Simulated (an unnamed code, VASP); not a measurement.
# Cross-check of HfO2 between VASP and the unnamed code

Wanted: the spread between two codes on one cell, functional and k mesh. The cell is taken from a series of runs on this material, whose earlier steps may have relaxed, scaled, displaced or heated it; both programs get it as it stands.

Calculated with the unnamed code; plane waves, with VASP 6.6.1 beside it; PBEsol.

## (1) The starting structure

The structure is tetragonal, space group I4/mmm (No. 139). Conventional cell: a = 3.561 Å, b = 3.561 Å, c = 5.095 Å, α = 90.00°, β = 90.00°, γ = 90.00°. Nearest to O lie 4 Hf at 2.19 Å. Nearest to Hf lie 8 O at 2.19 Å. Farther neighbours and most contacts between anions are not listed.

Coordinates:

```cif
data_structure
_symmetry_space_group_name_H-M 'P 1'
_symmetry_Int_Tables_number 1
_cell_length_a 3.5821
_cell_length_b 3.5821
_cell_length_c 3.5615
_cell_angle_alpha 60.191
_cell_angle_beta 60.191
_cell_angle_gamma 59.619
_cell_volume 32.31
loop_
_atom_site_label
_atom_site_type_symbol
_atom_site_fract_x
_atom_site_fract_y
_atom_site_fract_z
_atom_site_occupancy
O1 O 0.25000 0.25000 0.25000 1
O2 O 0.75000 0.75000 0.75000 1
Hf3 Hf 0.00000 0.00000 0.00000 1
```

## (2) the unnamed code: zone-centre phonons, PBEsol

The unnamed code runs on its PAW soft_1 files.

Second derivatives magnify differences that forces hide, and they need a tight electronic threshold.

The input, input.yaml:

```yaml
crystal:
  lattice:
    - [0.0, 2.518338429, 2.547476997]
    - [2.518338429, 0.0, 2.547476997]
    - [2.518338429, 2.518338429, 0.0]
  atoms:
    - { symbol: O, position: [0.25, 0.25, 0.25] }
    - { symbol: O, position: [0.75, 0.75, 0.75] }
    - { symbol: Hf, position: [0.0, 0.0, 0.0] }
kpoints:
  mp_grid: { grid: [8, 8, 8] }
hamiltonian:
  xc: pbesol
  pseudopotentials: { kind: paw, paw: { folder: soft_1 }, xc_functional: pbe }
scf:
  occupations: { method: fixed }
output:
  eigenvalues: true
phonons:
  method: dfpt
  dielectric: true
  rigid_motions: translations
```

Launch:

```sh
dft run input.yaml --threads 4 --pin off --max-ram 10240MiB --backend cpu --events-out ev --progress --plain --runs-dir out
```

Numbers of over 12 decimals in the logs are rounded to 6 here.

Log:

```text
Engine: dft, aarch64-unknown-linux-gnu
Pseudopotentials: kind: paw
Pseudopotential: O, paw, valence charge 6, recommended cutoff 420 eV (normal), soft_1/O.paw
Pseudopotential: Hf, paw, valence charge 26, recommended cutoff 420 eV (normal), soft_1/Hf.paw
Functional definition: PBEsol
  exchange = pbesol_x
  correlation = pbesol_c
Crystal: 3 atoms, lattice volume = 32.312 Å³
Basis set: ecut = 420 eV, 617 PW (Γ), exchange–correlation on 48×48×48 points (8 copies of the dense FFT grid, shifted against one another)
Bands: 23, of which v1, the nominal top of the filled ones, is band 19 counted from 1 (18 counted from 0)
Symmetry: 16 space group operations
k-points: 260 of 512 (irreducible under 1 space group operation, time reversal used)
Non-local potential: O, projectors of the file, l = 0: 2, l = 1: 2, l = 2: 1
Non-local potential: Hf, projectors of the file, l = 0: 3, l = 1: 2, l = 2: 2, l = 3: 3
PAW form: soft (Blöchl's): semilocal exchange-correlation on the pseudo side does not see the compensation charge
PAW frozen core: O, regenerated for the run's functional, and the local potential with it (the file was generated under x = pbe(κ = 0.804, μ = 0.219515), c = pbe(β = 0.066725))
PAW frozen core: Hf, regenerated for the run's functional, and the local potential with it (the file was generated under x = pbe(κ = 0.804, μ = 0.219515), c = pbe(β = 0.066725))
PAW one-centre angular grid: O, 110 points (default); XC on 64 Gauss nodes
PAW one-centre angular grid: Hf, 590 points (default); XC on 64 Gauss nodes
Initial density: superposition of atomic densities (chi_scale 0.1, normalization cell, long waves kept (reshape's long-wave potential 0.00 eV rms))
Initial wavefunctions: pseudopotential atomic-orbital guess
Functional: x = pbesol(κ = 0.804, μ = 0.123457), c = pbesol(β = 0.046)
SCF iter   1: F=—  HF=-16726.427935 eV  |F-HF|=—  |Δ(HF+E_count)|=         —  Δρ=9.04e-2  dr2=1.93e0  ethr=3.10e-3  ⟨swp⟩=4.1  Hψ=19668  notcnv=0  defer=507
preconditioner: auto → none  [insulator: Δε(μ)=2.908 eV  Ē_g=19.242 eV  n_scr=14 (ndim 8)  ℏωp=39.2 eV  f_vac=0.001  ε∞_Penn≈5.1]
SCF iter   2: F=—  HF=-16725.939636 eV  |F-HF|=—  |Δ(HF+E_count)|=   4.88e-1  Δρ=3.83e-2  dr2=4.19e-1  ethr=3.10e-3  ⟨swp⟩=2.2  Hψ=14061  notcnv=0  defer=458
SCF iter   3: F=—  HF=-16725.856795 eV  |F-HF|=—  |Δ(HF+E_count)|=   8.28e-2  Δρ=2.62e-2  dr2=1.15e-1  ethr=1.10e-3  ⟨swp⟩=2.0  Hψ=10400  notcnv=0  defer=520
SCF iter   4: F=—  HF=-16725.842014 eV  |F-HF|=—  |Δ(HF+E_count)|=   1.48e-2  Δρ=7.05e-3  dr2=6.39e-3  ethr=3.03e-4  ⟨swp⟩=2.3  Hψ=9943  notcnv=0  defer=520
SCF iter   5: F=—  HF=-16725.845273 eV  |F-HF|=—  |Δ(HF+E_count)|=   3.26e-3  Δρ=2.97e-3  dr2=1.06e-3  ethr=1.68e-5  ⟨swp⟩=2.0  Hψ=11875  notcnv=0  defer=520
SCF iter   6: F=—  HF=-16725.845305 eV  |F-HF|=—  |Δ(HF+E_count)|=   3.22e-5  Δρ=3.72e-4  dr2=1.63e-5  ethr=2.80e-6  ⟨swp⟩=2.0  Hψ=9913  notcnv=0  defer=517
SCF iter   7: F=—  HF=-16725.845308 eV  |F-HF|=—  |Δ(HF+E_count)|=   2.37e-6  Δρ=3.62e-5  dr2=3.59e-7  ethr=4.29e-8  ⟨swp⟩=2.3  Hψ=9870  notcnv=0  defer=4
SCF iter   8: F=—  HF=-16725.845307 eV  |F-HF|=—  |Δ(HF+E_count)|=   9.16e-7  Δρ=3.75e-6  dr2=2.11e-9  ethr=9.46e-10  ⟨swp⟩=2.1  Hψ=10912  notcnv=0
SCF iter   9: F=-16725.845307 eV  HF=-16725.845307 eV  |F-HF|=5.09e-11  |Δ(HF+E_count)|=   2.11e-9  Δρ=6.15e-7  dr2=8.25e-11  ethr=1.00e-12  ⟨swp⟩=7.6  Hψ=47599  notcnv=0
SCF 1 converged in 9 iterations: F = -16725.845307 eV  dr2 = 8.25e-11
  greatest PAW one-centre occupation: 0.999 electrons in one spin orbital (limit 2), on the Hf atom at site 2 (counted from 0), in its partial waves of l = 3
NSCF: frozen V_eff on 3 k-points
DFPT response loops at Γ: preconditioner auto → none (the input reference at scf.mixing.eps_inf says where Resta's filter doesn't serve); β = 0.50; Broyden in place of MSR1
SCF converged after 9 iterations
Free energy (F): -16725.845307 eV
Harris-Foulkes:  -16725.845307 eV  (|F-HF|=5.09e-11)
Internal energy: -16725.845307 eV  (E = F + TS)
E sigma→0 (E₀):  -16725.845307 eV
Fermi energy:    14.877703 eV
--- Per-component energies (eV) ---
  E_band       = 8.199768
  E_kinetic    = 741.982816
  E_local      = -6955.822497  (includes V_loc(G=0)·N_el)
  E_nonlocal   = 176.295022
  E_hartree    = 3316.726568
  E_xc         = -405.854953
  E_vxc        = -436.042802  (∫ρ·V_xc dr)
  E_paw        = -7892.510792  (= ΣΔE_a)
  E_vpaw       = -151.666828  (= ΣTr[D̂ρ^β])
  E_aug_tail   = 0.001743  (compensation charges beyond the density's cutoff)
  E_ewald      = -5707.984847
  E_core_change = 1.321632  (= ΣΔE_core)
  E_smearing   = -0.000000  (= −TS)
  E_closure    = -0.000000  (closes the sum)
  Σ components = -16725.845307   (vs F -16725.845307, Δ=0.00e0)
--- Band table (eV; the first three rows and the last of 260) ---
  k-point 0: bands = [... 15 lower, 9.3383, 14.1035, 14.2571, 14.2571, 18.5582, 18.6928, 20.4977, 25.3381]
  k-point 1: bands = [... 15 lower, 9.7753, 13.7051, 13.8892, 13.9549, 18.8717, 18.9843, 21.1116, 24.6175]
  k-point 2: bands = [... 15 lower, 10.7913, 12.7959, 13.3415, 13.4072, 19.3497, 19.4015, 21.7608, 24.0533]
  k-point 259: bands = [... 15 lower, 11.6762, 12.0496, 12.9580, 12.9728, 19.3528, 19.4033, 21.8567, 23.6487]
--- Phonons (Γ-DFPT): 4 representative perturbations + reference, on 260 of 512 k-points (Σ response iterations 16) ---
  k mesh reduced under 1 symmetry operation, with k and −k counted as one. Each operation leaves every solved perturbation unchanged. A smaller set is not considered because the run solves the response to a homogeneous field
  ASR residual: 1.551e-4 → 0.000e0 eV/Å²; symmetrization residual: 5.122e-6 eV/Å²
  ASR residual per site (eV/Å²): 1.55e-4 1.55e-4 1.05e-4
  Γ frequencies (cm⁻¹): 0.00 0.00 0.00 227.18 229.94 229.94 561.18 580.62 580.62
  ε∞ (high-frequency dielectric tensor):
        5.356466     0.000000     0.000000
        0.000000     5.356466     0.000000
        0.000000    -0.000000     5.439757
  ε⁰ (static dielectric tensor: ions relaxed, cell fixed):
       37.851907     0.000000    -0.000000
        0.000000    37.851907     0.000000
       -0.000000     0.000000    39.746788
  ε⁰ − ε∞ (ionic part):
       32.495441     0.000000    -0.000000
        0.000000    32.495441     0.000000
       -0.000000     0.000000    34.307030
  softest optical mode at Γ: 227.18 cm⁻¹; the repairs (sum rule, projections) moved no ω² at Γ by more than (1.85 cm⁻¹)²
  Born effective charges Z* (e; rows j = field, columns β = displacement):
    site 0:
        -2.76644    0.00000    0.00000
         0.00000   -2.76644    0.00000
         0.00000    0.00000   -2.80843
    site 1:
        -2.76644    0.00000    0.00000
         0.00000   -2.76644   -0.00000
         0.00000    0.00000   -2.80843
    site 2:
         5.53287    0.00000    0.00000
         0.00000    5.53287    0.00000
         0.00000    0.00000    5.61686
  Z* charge neutrality: 1.525e-5 e pre-enforcement
  k-mesh period / interband length: 28.7 Å / 1.38 Å = 20.83 at k = (0.0000, 0.0000, 0.0000), direct gap 4.301 eV — 14 or more, which is no proof of convergence
  optical modes at Γ without the LO–TO term, one row a degenerate level:
      ω (cm⁻¹)  modes    IR ((D/Å)²/amu)
        227.18      1            26.8251
        229.94      2            52.0577
        561.18      1             0.0000
        580.62      2             0.0000
  optical modes at Γ + LO–TO along q̂ = [1.0000, 0.0000, 0.0000]:
      ω (cm⁻¹)  modes    IR ((D/Å)²/amu)
        227.18      1            26.8251
        229.94      1            26.0289
[...]
optical modes at Γ + LO–TO along q̂ = [0.0000, 1.0000, 0.0000]:
      ω (cm⁻¹)  modes    IR ((D/Å)²/amu)
[...]
229.94      1            26.0289
        561.18      1             0.0000
        580.62      2             0.0000
        611.25      1            26.0289
  optical modes at Γ + LO–TO along q̂ = [0.0000, 0.0000, 1.0000]:
      ω (cm⁻¹)  modes    IR ((D/Å)²/amu)
        229.94      2            52.0577
        561.18      1             0.0000
        580.62      2             0.0000
        614.10      1            26.8251
```

Wall time 36 s (4 threads of Arm Neoverse V2, shared host); peak memory 1 GiB.

The column dr2 measures how far the density is from self-consistency, as an energy; F and HF (Harris–Foulkes) agree once it is small.

[end of part 1 of 3]

[Lines on the potential files, build, host, timing and source positions are cut from VASP's logs without a mark.]

[Logs are printed without paths, hosts, clocks, repeated set-up lines and the standing remarks that a program may print on its own settings, such as how far it seeks lower states.]

[Hosts, paths, dates, database ids (printed as entryN), source tags and the programs' standing remarks are cut or masked in the printed files.]

[VASP runs that did not converge can be left out without a line of their own.]
